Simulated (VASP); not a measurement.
# Rb2MnF4 (I4/mmm) in VASP: single point with PBEsol

Aim: the single point of Rb2MnF4 with PBEsol.

All numbers are computed with VASP 6.6.1; they aren't measurements. Logs are shortened: lines on timing, memory, paths and dates and some standing lists are left out, and cuts for length are marked.

**1. The cell of the first run**

The structure is tetragonal, space group I4/mmm (No. 139). The conventional cell has a = 4.227 Å, b = 4.227 Å, c = 13.720 Å, α = 90.00°, β = 90.00°, γ = 90.00°. Rb (site symmetry 4mm) has 9 F at 2.77 to 2.99 Å and 4 Mn at 3.60 Å within 3.7 Å. Within 2.8 Å of Mn (site symmetry 4/mmm) lie 6 F at 2.09 to 2.11 Å. Within 2.8 Å of F (site symmetry 4mm) lie 1 Mn at 2.09 Å and 1 Rb at 2.77 Å. Within 3.0 Å of F (site symmetry mmm) lie 2 Mn at 2.11 Å and 4 Rb at 2.91 Å and 8 F at 2.97 to 2.99 Å.

**2. Single point, PBEsol, collinear spin, ferromagnetic start**

File INCAR:

```
SYSTEM = Rb2MnF4
ALGO = Normal ; EDIFF = 1E-7
ENCUT = 520 ; GGA = PS
ISIF = 2 ; ISMEAR = 0
ISPIN = 2 ; LASPH = .TRUE.
LCHARG = .TRUE. ; LELF = .TRUE.
LMAXMIX = 4 ; LORBIT = 11
LREAL = .FALSE. ; LVHAR = .TRUE.
LWAVE = .FALSE. ; MAGMOM = 0 0 4 0 0 0 0
NBANDS = 42 ; NELM = 150
PREC = Accurate ; SIGMA = 0.02
```

File KPOINTS:

```
k-points
0
G
  6 6 6
  0 0 0
```

File POSCAR:

```
Rb2MnF4
1.0
   -2.1135056946      2.1135056946      6.8601332339
    2.1135056946     -2.1135056946      6.8601332339
    2.1135056946      2.1135056946     -6.8601332339
Rb Mn F
2 1 4
Direct
    0.3543054887      0.3543054887      0.0000000000
    0.6456945113      0.6456945113      0.0000000000
    0.0000000000      0.0000000000      0.0000000000
    0.1524508545      0.1524508545      0.0000000000
    0.8475491455      0.8475491455      0.0000000000
    0.5000000000      0.0000000000      0.5000000000
    0.0000000000      0.5000000000      0.5000000000
```

Potentials or basis: VASP PAW PBE potentials, release 64 (Rb_sv, Mn_pv, F).

The run is started by

```console
$ cat potpaw_PBE.64/Rb_sv/POTCAR potpaw_PBE.64/Mn_pv/POTCAR potpaw_PBE.64/F/POTCAR > POTCAR
$ mpirun -np 1 vasp_std > vasp.out
```

OUTCAR:

```text
SYSTEM = Rb2MnF4
   EDIFF = 1E-7
   ENCUT = 520
   GGA = PS
   ISIF = 2
   ISMEAR = 0
   ISPIN = 2
   LASPH = .TRUE.
   LORBIT = 11
   LREAL = .FALSE.
   NELM = 150
   PREC = Accurate

 ion  position               nearest neighbor table
   1  0.354  0.354  0.000-   4 2.77   6 2.91   7 2.91   6 2.91   7 2.91   5 2.99   5 2.99   5 2.99
                             5 2.99   3 3.60   3 3.60   3 3.60   3 3.60   2 4.00   2 4.14   2 4.14
   2  0.646  0.646  0.000-   5 2.77   6 2.91   7 2.91   6 2.91   7 2.91   4 2.99   4 2.99   4 2.99
                             4 2.99   3 3.60   3 3.60   3 3.60   3 3.60   1 4.00   1 4.14   1 4.14
   3  0.000  0.000  0.000-   4 2.09   5 2.09   6 2.11   7 2.11   7 2.11   6 2.11   2 3.60   1 3.60
                             2 3.60   1 3.60   2 3.60   1 3.60   2 3.60   1 3.60
   4  0.152  0.152  0.000-   3 2.09   1 2.77   2 2.99   2 2.99   2 2.99   2 2.99
   5  0.848  0.848  0.000-   3 2.09   2 2.77   1 2.99   1 2.99   1 2.99   1 2.99
   6  0.500  0.000  0.500-   3 2.11   3 2.11   2 2.91   2 2.91   1 2.91   1 2.91
   7  0.000  0.500  0.500-   3 2.11   3 2.11   2 2.91   2 2.91   1 2.91   1 2.91

  LATTYP: Found a body centered tetragonal cell.
 ALAT       =     4.2270113892
 C/A-ratio  =     3.2458550982

  Lattice vectors:

 A1 = (  -2.1135056946,   2.1135056946,   6.8601332339)
 A2 = (   2.1135056946,  -2.1135056946,   6.8601332339)
 A3 = (   2.1135056946,   2.1135056946,  -6.8601332339)

Analysis of symmetry for initial positions (statically):
=====================================================================
 Subroutine PRICEL returns:
 Original cell was already a primitive cell.

 Routine SETGRP: Setting up the symmetry group for a
 body centered tetragonal supercell.

 Subroutine GETGRP returns: Found 16 space group operations
 (whereof 16 operations were pure point group operations)
 out of a pool of 16 trial point group operations.

The static configuration has the point symmetry D_4h.

Analysis of symmetry for dynamics (positions and initial velocities):
=====================================================================
 Subroutine PRICEL returns:
 Original cell was already a primitive cell.

 Routine SETGRP: Setting up the symmetry group for a
 body centered tetragonal supercell.

 Subroutine GETGRP returns: Found 16 space group operations
 (whereof 16 operations were pure point group operations)
 out of a pool of 16 trial point group operations.

The dynamic configuration has the point symmetry D_4h.

Analysis of structural, dynamic, and magnetic symmetry:
=====================================================================
 Subroutine PRICEL returns:
 Original cell was already a primitive cell.

 Routine SETGRP: Setting up the symmetry group for a
 body centered tetragonal supercell.

 Subroutine GETGRP returns: Found 16 space group operations
 (whereof 16 operations were pure point group operations)
 out of a pool of 16 trial point group operations.

The overall configuration has the point symmetry D_4h.

 Subroutine INISYM returns: Found 16 space group operations
 (whereof 16 operations are pure point group operations),
 and found     1 'primitive' translations

----------------------------------------------------------------------------------------

                                     Primitive cell

  volume of cell :     122.5743

  direct lattice vectors                    reciprocal lattice vectors
    -2.113505695  2.113505695  6.860133234     0.000000000  0.236573765  0.072884882
     2.113505695 -2.113505695  6.860133234     0.236573765  0.000000000  0.072884882
     2.113505695  2.113505695 -6.860133234     0.236573765  0.236573765  0.000000000

  length of vectors
     7.482996768  7.482996768  7.482996768     0.247546667  0.247546667  0.334565827

  position of ions in fractional coordinates (direct lattice)
     0.354305489  0.354305489  0.000000000
     0.645694511  0.645694511  0.000000000
     0.000000000  0.000000000  0.000000000
     0.152450855  0.152450855  0.000000000
     0.847549145  0.847549145  0.000000000
     0.500000000  0.000000000  0.500000000
     0.000000000  0.500000000  0.500000000

  ion indices of the primitive-cell ions
   primitive index   ion index
                 1           1
                 2           2
                 3           3
                 4           4
                 5           5
                 6           6
                 7           7
[... 58 lines left out ...]
   dimension x,y,z NGXF=   112 NGYF=  112 NGZF=  112
   ions per type =               2   1   4
   NGX,Y,Z   is equivalent  to a cutoff of  12.44, 12.44, 12.44 a.u.
   NGXF,Y,Z  is equivalent  to a cutoff of  24.88, 24.88, 24.88 a.u.
 SYSTEM =  Rb2MnF4
   PREC   = accura    normal or accurate (medium, high low for compatibility)
   ISTART =      0    job   : 0-new  1-cont  2-samecut
   ICHARG =      2    charge: 1-file 2-atom 10-const
   ISPIN  =      2    spin polarized calculation?
   LNONCOLLINEAR =      F non collinear calculations
   LSORBIT =      F    spin-orbit coupling
   LASPH  =      T    aspherical Exc in radial PAW
   ENCUT  =  520.0 eV  38.22 Ry    6.18 a.u.  13.91 13.91 13.91*2*pi/ulx,y,z
   NELM   =    150;   NELMIN=  2; NELMDL= -5     # of ELM steps
   EDIFF  = 0.1E-06   stopping-criterion for ELM
   LREAL  =      F    real-space projection
   EDIFFG = 0.1E-05   stopping-criterion for IOM
   NSW    =      0    number of steps for IOM
   IBRION =     -1    ionic relax: 0-MD 1-quasi-New 2-CG
   NFREE  =      0    steps in history (QN), initial steepest desc. (CG)
   ISIF   =      2    stress and relaxation
   ISYM   =      2    0-nonsym 1-usesym 2-fastsym
   POTIM  = 0.5000    time-step for ionic-motion
   TEBEG  =    0.0;   TEEND  =   0.0 temperature during run
   PSTRESS=    0.0 pullay stress
   NELECT =      59.0000    total number of electrons
   NUPDOWN=      -1.0000    fix difference up-down
   EMIN   =  10.00;   EMAX   =-10.00  energy-range for DOS
   EFERMI =   0.00;   METHOD = LEGACY
   ISMEAR =     0;   SIGMA  =   0.02  broadening in eV -4-tet -1-fermi 0-gaus
   EFERMI_NEDOS =   21; number of points for ismear=-14 and -15
   IALGO  =     38    algorithm
   IMIX   =      4    mixing-type and parameters
     AMIX     =   0.40;   BMIX     =  1.00
     AMIX_MAG =   1.60;   BMIX_MAG =  1.00
  volume/ion in A,a.u.               =      17.51       118.17
  Fermi-wavevector in a.u.,A,eV,Ry     =   1.282997  2.424513 22.396302  1.646082
  Thomas-Fermi vector in A             =   2.415276
   LORBIT       =     11    0 simple, 1 ext, 2 COOP (PROOUT), +10 PAW based schemes
   GGA     = PS    functional components
   LHFCALC =     F    Hartree Fock is set to
   AEXX    =    0.0000 exact exchange contribution
   IVDW    =     0    specifies the selected vdW correction
   LEPSILON=     F    determine dielectric tensor
   LRPA    =     F    only Hartree local field effects (RPA)
 spin polarized calculation
 Gauss-broadening in eV      SIGMA  =   0.02
  energy-cutoff  :      520.00
  volume of cell :      122.57
 maximum number of plane-waves:      3320
   NGX = 27   NGY = 27   NGZ = 27

 number of electron      58.9999976 magnetization       4.9999861

 Free energy of the ion-electron system (eV)
  ---------------------------------------------------
  ext. energy  EPLUGINS =         0.00000000
  ---------------------------------------------------
  free energy    TOTEN  =       -37.55656074 eV

  energy without entropy =      -37.55656074  energy(sigma->0) =      -37.55656074

 E-fermi :   2.6810     XC(G=0):  -9.1917

 val. band max:        2.4809925693   @ k =   0.5000   0.5000  -0.0000
 cond. band min:       3.8754418442   @ k =   0.0000   0.0000   0.0000
 fundamental gap:      1.3944492749
 Fermi energy:         2.6810434393

 spin component 1

 k-point     1 :       0.0000    0.0000    0.0000
  band No.  band energies     occupation
      1     -47.5614      1.00000
      2     -47.5614      1.00000
      3     -47.4892      1.00000
      4     -24.6646      1.00000
      5     -24.5616      1.00000
      6     -21.8738      1.00000
[... 1045 lines left out ...]
     40       9.4500      0.00000
     41       9.8978      0.00000

 [... further k-points ...]

 spin component 2

 k-point     1 :       0.0000    0.0000    0.0000
  band No.  band energies     occupation
      1     -42.6956      1.00000
      2     -42.6956      1.00000
      3     -42.6308      1.00000
      4     -24.6608      1.00000
      5     -24.5604      1.00000
      6     -21.7187      1.00000
[... 1045 lines left out ...]
     40       9.7589      0.00000
     41      10.0221      0.00000

 [... further k-points ...]

 [bands above 41 left out]

------------------------ aborting loop because EDIFF is reached ----------------------------------------

  FORCE on cell =-STRESS in cart. coord.  units (eV):
  Direction    XX          YY          ZZ          XY          YZ          ZX
  --------------------------------------------------------------------------------------
  -------------------------------------------------------------------------------------
  Total        0.0059452      0.0059452      0.0668634      0.0000000      0.0000000      0.0000000
  in kB        0.0777102      0.0777102      0.8739767      0.0000000      0.0000000      0.0000000
  external PRESSURE =       0.3431323 kB  Pullay stress =       0.0000000 kB

 VOLUME and BASIS-vectors are now :
 -----------------------------------------------------------------------------
  energy-cutoff  :      520.00
  volume of cell :      122.57
      direct lattice vectors                 reciprocal lattice vectors
    -2.113505695  2.113505695  6.860133234     0.000000000  0.236573765  0.072884882
     2.113505695 -2.113505695  6.860133234     0.236573765  0.000000000  0.072884882
     2.113505695  2.113505695 -6.860133234     0.236573765  0.236573765  0.000000000

 POSITION                                       TOTAL-FORCE (eV/Angst)
 -----------------------------------------------------------------------------------
      0.00000      0.00000      4.86117        -0.000000     -0.000000     -0.008000
      0.00000      0.00000      8.85910        -0.000000     -0.000000      0.008000
      0.00000      0.00000      0.00000        -0.000000     -0.000000      0.000000
      0.00000      0.00000      2.09167         0.000000      0.000000      0.028892
      0.00000      0.00000     11.62860        -0.000000     -0.000000     -0.028892
      0.00000      2.11351      0.00000        -0.000000     -0.000000     -0.000000
      2.11351      0.00000      0.00000        -0.000000     -0.000000     -0.000000
 -----------------------------------------------------------------------------------
    total drift:                               -0.000000     -0.000000      0.000000

  FREE ENERGIE OF THE ION-ELECTRON SYSTEM (eV)
  ---------------------------------------------------
  free  energy   TOTEN  =       -37.5565607412 eV

  energy  without entropy=      -37.5565607412  energy(sigma->0) =      -37.55656074

 total charge

# of ion       s       p       d       tot
------------------------------------------
    1        1.936   5.357   0.025   7.318
    2        1.936   5.357   0.025   7.318
    3        0.181   6.168   4.971  11.320
    4        1.730   4.334   0.000   6.064
    5        1.730   4.334   0.000   6.064
    6        1.732   4.351   0.000   6.082
    7        1.732   4.351   0.000   6.082
--------------------------------------------------
tot         10.977  34.252   5.021  50.250

 magnetization (x)

# of ion       s       p       d       tot
------------------------------------------
    1        0.000   0.001   0.001   0.001
    2        0.000   0.001   0.001   0.001
    3        0.025   0.024   4.497   4.546
    4        0.003   0.037   0.000   0.039
    5        0.003   0.037   0.000   0.039
    6        0.007   0.058   0.000   0.064
    7        0.007   0.058   0.000   0.064
--------------------------------------------------
tot          0.043   0.214   4.499   4.756
```

Wall time 13 min (1 thread of Intel Xeon 6975P-C (Granite Rapids), shared host); peak memory 0.68 GiB.

What came out:

* Free energy: -37.5566 eV
* Pressure: 0.0 GPa
* Largest force: 0.029 eV/Å
* Band gap on the k mesh: 1.39 eV (least direct gap 2.23 eV)
* Net moment: 5.00 μB per cell
* Site moments: Rb +0.00; Mn +4.55; F +0.04, +0.06 (each value once) μB
* Valence electrons inside the program's atomic spheres: Rb 7.32; Mn 11.32; F 6.06, 6.08 (each value once)

Forces in eV/Å, atoms in the order of the input:
```
Rb   0.000  0.000 -0.008
Rb   0.000  0.000  0.008
Mn   0.000  0.000  0.000
F    0.000  0.000  0.029
F    0.000  0.000 -0.029
F    0.000  0.000  0.000
F    0.000  0.000  0.000
```

Caveat: the PAW data sets were made with another functional, which shifts forces and pressure a little; a cell with one magnetic atom can't hold antiferromagnetic order, which such compounds often take. A k mesh can miss the band edges.
